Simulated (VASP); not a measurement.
# YSb (I4/mmm) in VASP: notebook

YSb is run at these levels: PBEsol; tasks: single point.

All numbers are computed with VASP 6.6.1; they aren't measurements. Logs are shortened: lines on timing, memory, paths and dates and some standing lists are left out, and cuts for length are marked.

## Step 1: The cell of the first run

It takes space group I4/mmm (No. 139, tetragonal). The conventional cell has a = 4.596 Å, b = 4.596 Å, c = 6.035 Å, α = 90.00°, β = 90.00°, γ = 90.00°. Y (site symmetry 4/mmm) has 6 Sb at 3.02 to 3.25 Å within 4.0 Å. Sb (site symmetry 4/mmm) has 6 Y at 3.02 to 3.25 Å within 4.0 Å.

## Step 2: Single point, PBEsol (strain +0.050 along x and y, -0.025 along z)

INCAR

```
SYSTEM = YSb
PREC = Accurate
ENCUT = 520
EDIFF = 1E-7
ISMEAR = 0
SIGMA = 0.15
LREAL = .FALSE.
LASPH = .TRUE.
NELM = 80
ALGO = Normal
ISIF = 2
LWAVE = .FALSE.
LCHARG = .FALSE.
GGA = PS
NBANDS = 15
```

KPOINTS

```
regular mesh
0
G
  14 14 14
  0 0 0
```

POSCAR

```
YSb
1.0
    0.0000000000      3.2497500000      3.0176250000
    3.2497500000      0.0000000000      3.0176250000
    3.2497500000      3.2497500000      0.0000000000
Y Sb
1 1
Direct
    0.5000000000      0.5000000000      0.5000000000
    0.0000000000      0.0000000000      0.0000000000
```

Potentials or basis: VASP PAW PBE potentials, release 64 (Y_sv, Sb).

Command:

```bash
$ cat potpaw_PBE.64/Y_sv/POTCAR potpaw_PBE.64/Sb/POTCAR > POTCAR
$ mpirun -np 1 vasp_std > vasp.out
```

OUTCAR:

```text
SYSTEM = YSb
   PREC = Accurate
   ENCUT = 520
   EDIFF = 1E-7
   ISMEAR = 0
   LREAL = .FALSE.
   LASPH = .TRUE.
   NELM = 80
   ISIF = 2
   GGA = PS

 ion  position               nearest neighbor table
   1  0.500  0.500  0.500-   2 3.02   2 3.02   2 3.25   2 3.25   2 3.25   2 3.25
   2  0.000  0.000  0.000-   1 3.02   1 3.02   1 3.25   1 3.25   1 3.25   1 3.25

  LATTYP: Found a body centered tetragonal cell.
 ALAT       =     4.5958405243
 C/A-ratio  =     1.3131983079

  Lattice vectors:

 A1 = (   0.0000000000,  -3.2497500000,  -3.0176250000)
 A2 = (   0.0000000000,   3.2497500000,  -3.0176250000)
 A3 = (   3.2497500000,   0.0000000000,   3.0176250000)

Analysis of symmetry for initial positions (statically):
=====================================================================
 Subroutine PRICEL returns:
 Original cell was already a primitive cell.

 Routine SETGRP: Setting up the symmetry group for a
 body centered tetragonal supercell.

 Subroutine GETGRP returns: Found 16 space group operations
 (whereof 16 operations were pure point group operations)
 out of a pool of 16 trial point group operations.

The static configuration has the point symmetry D_4h.

Analysis of symmetry for dynamics (positions and initial velocities):
=====================================================================
 Subroutine PRICEL returns:
 Original cell was already a primitive cell.

 Routine SETGRP: Setting up the symmetry group for a
 body centered tetragonal supercell.

 Subroutine GETGRP returns: Found 16 space group operations
 (whereof 16 operations were pure point group operations)
 out of a pool of 16 trial point group operations.

The dynamic configuration has the point symmetry D_4h.

 Subroutine INISYM returns: Found 16 space group operations
 (whereof 16 operations are pure point group operations),
 and found     1 'primitive' translations

----------------------------------------------------------------------------------------

                                     Primitive cell

  volume of cell :      63.7375

  direct lattice vectors                    reciprocal lattice vectors
     0.000000000  3.249750000  3.017625000    -0.153857989  0.153857989  0.165693219
     3.249750000  0.000000000  3.017625000     0.153857989 -0.153857989  0.165693219
     3.249750000  3.249750000  0.000000000     0.153857989  0.153857989 -0.165693219

  length of vectors
     4.434741898  4.434741898  4.595840524     0.273493701  0.273493701  0.273493701

  position of ions in fractional coordinates (direct lattice)
     0.500000000  0.500000000  0.500000000
     0.000000000  0.000000000  0.000000000

  ion indices of the primitive-cell ions
   primitive index   ion index
                 1           1
                 2           2

----------------------------------------------------------------------------------------

 KPOINTS: regular mesh

Automatic generation of k-mesh.
 Grid dimensions read from file:
 generate k-points for:   14   14   14

 Generating k-lattice:

  Cartesian coordinates                     Fractional coordinates (reciprocal lattice)
    -0.010989856  0.010989856  0.011835230     0.071428571  0.000000000  0.000000000
     0.010989856 -0.010989856  0.011835230     0.000000000  0.071428571  0.000000000
     0.010989856  0.010989856 -0.011835230     0.000000000  0.000000000  0.071428571

  Length of vectors
     0.019535264  0.019535264  0.019535264

  Shift w.r.t. Gamma in fractional coordinates (k-lattice)
     0.000000000  0.000000000  0.000000000

 Subroutine IBZKPT returns following result:
 ===========================================

 Found    244 irreducible k-points:

 Following reciprocal coordinates:
            Coordinates               Weight
  0.000000  0.000000  0.000000      1.000000
  0.071429  0.000000  0.000000      8.000000
  0.142857 -0.000000  0.000000      8.000000
  0.214286  0.000000  0.000000      8.000000
  0.285714  0.000000  0.000000      8.000000
  0.357143  0.000000  0.000000      8.000000
[... 16 lines left out ...]
  0.214286  0.142857  0.000000      8.000000
  0.285714  0.142857  0.000000      8.000000
 [... further k-points ...]
   k-points           NKPTS =    244   k-points in BZ     NKDIM =    244   number of bands    NBANDS=     15
   number of dos      NEDOS =    301   number of ions     NIONS =      2
   total plane-waves  NPLWV =  46656
   dimension x,y,z NGX =    36 NGY =   36 NGZ =   36
   dimension x,y,z NGXF=    72 NGYF=   72 NGZF=   72
   ions per type =               1   1
   NGX,Y,Z   is equivalent  to a cutoff of  13.50, 13.50, 13.02 a.u.
   NGXF,Y,Z  is equivalent  to a cutoff of  26.99, 26.99, 26.04 a.u.
 SYSTEM =  YSb
   PREC   = accura    normal or accurate (medium, high low for compatibility)
   ISTART =      0    job   : 0-new  1-cont  2-samecut
   ICHARG =      2    charge: 1-file 2-atom 10-const
   ISPIN  =      1    spin polarized calculation?
   LNONCOLLINEAR =      F non collinear calculations
   LSORBIT =      F    spin-orbit coupling
   LASPH  =      T    aspherical Exc in radial PAW
   ENCUT  =  520.0 eV  38.22 Ry    6.18 a.u.   8.25  8.25  8.55*2*pi/ulx,y,z
   NELM   =     80;   NELMIN=  2; NELMDL= -5     # of ELM steps
   EDIFF  = 0.1E-06   stopping-criterion for ELM
   LREAL  =      F    real-space projection
   EDIFFG = 0.1E-05   stopping-criterion for IOM
   NSW    =      0    number of steps for IOM
   IBRION =     -1    ionic relax: 0-MD 1-quasi-New 2-CG
   NFREE  =      0    steps in history (QN), initial steepest desc. (CG)
   ISIF   =      2    stress and relaxation
   ISYM   =      2    0-nonsym 1-usesym 2-fastsym
   POTIM  = 0.5000    time-step for ionic-motion
   TEBEG  =    0.0;   TEEND  =   0.0 temperature during run
   PSTRESS=    0.0 pullay stress
   NELECT =      16.0000    total number of electrons
   NUPDOWN=      -1.0000    fix difference up-down
   EMIN   =  10.00;   EMAX   =-10.00  energy-range for DOS
   EFERMI =   0.00;   METHOD = LEGACY
   ISMEAR =     0;   SIGMA  =   0.15  broadening in eV -4-tet -1-fermi 0-gaus
   EFERMI_NEDOS =   21; number of points for ismear=-14 and -15
   IALGO  =     38    algorithm
   IMIX   =      4    mixing-type and parameters
     AMIX     =   0.40;   BMIX     =  1.00
     AMIX_MAG =   1.60;   BMIX_MAG =  1.00
  volume/ion in A,a.u.               =      31.87       215.06
  Fermi-wavevector in a.u.,A,eV,Ry     =   1.032721  1.951560 14.510792  1.066513
  Thomas-Fermi vector in A             =   2.166933
   LORBIT       =      0    0 simple, 1 ext, 2 COOP (PROOUT), +10 PAW based schemes
   GGA     = PS    functional components
   LHFCALC =     F    Hartree Fock is set to
   AEXX    =    0.0000 exact exchange contribution
   IVDW    =     0    specifies the selected vdW correction
   LEPSILON=     F    determine dielectric tensor
   LRPA    =     F    only Hartree local field effects (RPA)
 non-spin polarized calculation
 Gauss-broadening in eV      SIGMA  =   0.15
  energy-cutoff  :      520.00
  volume of cell :       63.74
 maximum number of plane-waves:      1734
 NGX is ok and might be reduce to    36
   NGX = 17   NGY = 17   NGZ = 17

 number of electron      16.0000001 magnetization

 Free energy of the ion-electron system (eV)
  ---------------------------------------------------
  ext. energy  EPLUGINS =         0.00000000
  ---------------------------------------------------
  free energy    TOTEN  =       -13.58693106 eV

  energy without entropy =      -13.58355395  energy(sigma->0) =      -13.58524250

 E-fermi :   4.4881     XC(G=0):  -9.4815

 val. band max:        4.4782869606   @ k =  -0.0714   0.0714   0.0000
 cond. band min:       4.4953513586   @ k =   0.5000   0.0000   0.4286
 fundamental gap:      0.0170643980
 Fermi energy:         4.4881234423

 k-point     1 :       0.0000    0.0000    0.0000
  band No.  band energies     occupation
      1     -38.6000      2.00000
      2     -18.5728      2.00000
      3     -18.5728      2.00000
      4     -18.5382      2.00000
      5      -5.1608      2.00000
      6       5.0513      0.00000
      7       5.0513      0.00000
      8       5.1379      0.00000
      9       5.3842      0.00000
     10       5.3842      0.00000
     11       5.8191      0.00000
     12       5.8929      0.00000
     13       5.9798      0.00000
     14       7.9847      0.00000
     15      10.9402      0.00000

 k-point     2 :       0.0714    0.0000    0.0000
  band No.  band energies     occupation
      1     -38.5998      2.00000
      2     -18.5750      2.00000
      3     -18.5733      2.00000
      4     -18.5396      2.00000
      5      -5.1126      2.00000
      6       4.4443      1.32081
      7       4.6367      0.16138
      8       4.7446      0.01559
      9       5.5257      0.00000
     10       5.6380      0.00000
     11       5.8924      0.00000
     12       6.2971      0.00000
     13       6.4421      0.00000
     14       8.3486      0.00000
     15      11.0803      0.00000

 k-point     3 :       0.1429   -0.0000    0.0000
  band No.  band energies     occupation
      1     -38.5994      2.00000
      2     -18.5821      2.00000
      3     -18.5746      2.00000
      4     -18.5425      2.00000
      5      -4.9722      2.00000
      6       3.5338      2.00000
      7       4.0927      1.99981
      8       4.1959      1.99414
      9       5.7106      0.00000
     10       5.8396      0.00000
     11       5.9838      0.00000
     12       7.0419      0.00000
     13       7.2354      0.00000
     14       9.1561      0.00000
     15      11.3892      0.00000
[... 343 lines left out ...]
 k-point    23 :       0.2143    0.1429    0.0000
  band No.  band energies     occupation
      1     -38.5985      2.00000
      2     -18.5847      2.00000
      3     -18.5810      2.00000
      4     -18.5545      2.00000
      5      -4.6980      2.00000
      6       2.5402      2.00000
      7       3.7363      2.00000
      8       3.8155      2.00000
      9       5.3111      0.00000
     10       6.1793      0.00000
     11       6.6107      0.00000
     12       7.2783      0.00000
     13       7.4101      0.00000
     14      11.2763      0.00000
     15      11.9217      0.00000

 k-point    24 :       0.2857    0.1429    0.0000
  band No.  band energies     occupation
      1     -38.5978      2.00000
      2     -18.5972      2.00000
      3     -18.5836      2.00000
      4     -18.5558      2.00000
      5      -4.4761      2.00000
      6       1.9552      2.00000
      7       3.2981      2.00000
      8       3.4980      2.00000
      9       5.4277      0.00000
     10       6.4525      0.00000
     11       6.7955      0.00000
     12       7.8147      0.00000
     13       8.1188      0.00000
     14      10.8765      0.00000
     15      12.1323      0.00000

 [... further k-points ...]
[... 5 lines left out ...]
  --------------------------------------------------------------------------------------
  -------------------------------------------------------------------------------------
  Total       -2.9412989     -2.9412989      0.0856069      0.0000000     -0.0000000     -0.0000000
  in kB      -73.9357657    -73.9357657      2.1519107      0.0000000     -0.0000000     -0.0000000
  external PRESSURE =     -48.5732069 kB  Pullay stress =       0.0000000 kB

 VOLUME and BASIS-vectors are now :
 -----------------------------------------------------------------------------
  energy-cutoff  :      520.00
  volume of cell :       63.74
      direct lattice vectors                 reciprocal lattice vectors
     0.000000000  3.249750000  3.017625000    -0.153857989  0.153857989  0.165693219
     3.249750000  0.000000000  3.017625000     0.153857989 -0.153857989  0.165693219
     3.249750000  3.249750000  0.000000000     0.153857989  0.153857989 -0.165693219

 POSITION                                       TOTAL-FORCE (eV/Angst)
 -----------------------------------------------------------------------------------
      3.24975      3.24975      3.01762         0.000000     -0.000000      0.000000
      0.00000      0.00000      0.00000        -0.000000      0.000000     -0.000000
 -----------------------------------------------------------------------------------
    total drift:                                0.000000      0.000000      0.000000

  FREE ENERGIE OF THE ION-ELECTRON SYSTEM (eV)
  ---------------------------------------------------
  free  energy   TOTEN  =       -13.5869310591 eV

  energy  without entropy=      -13.5835539509  energy(sigma->0) =      -13.58524250
```

Wall time 84 s (1 thread of Intel Xeon 6975P-C (Granite Rapids), shared host); peak memory 0.43 GiB.

What came out:

| Property | Result |
| --- | --- |
| Free energy | -13.5869 eV |
| Pressure | -4.9 GPa |
| Band gap on the k mesh | zero (band 8 reaches 5.14 eV, above the bottom of band 9 at 4.10 eV) |

Stress tensor (GPa, compression positive):
```
-7.39  0.00  0.00
 0.00 -7.39  0.00
 0.00  0.00  0.22
```

Levels at points of the mesh, in eV from the Fermi level:
```tsv
k point	band 6	band 7	band 8	band 9	band 10	band 11
(0.00, 0.00, 0.00)	0.56	0.56	0.65	0.90	0.90	1.33
(0.50, 0.00, 0.00)	-4.03	-1.75	-1.71	2.56	2.76	2.88
(0.50, 0.50, 0.00)	-2.59	-1.04	-1.04	-0.38	2.39	2.41
(0.50, 0.00, 0.50)	-2.92	-0.73	-0.59	-0.36	2.09	2.67
```

Caveat: the cell differs from its parent crystal (strain +0.050 along x and y, -0.025 along z); the PAW data sets were made with another functional, which shifts forces and pressure a little; spin-orbit coupling is left out, which moves the levels of the heavy elements.

(Part 1 of 2 ends here.)
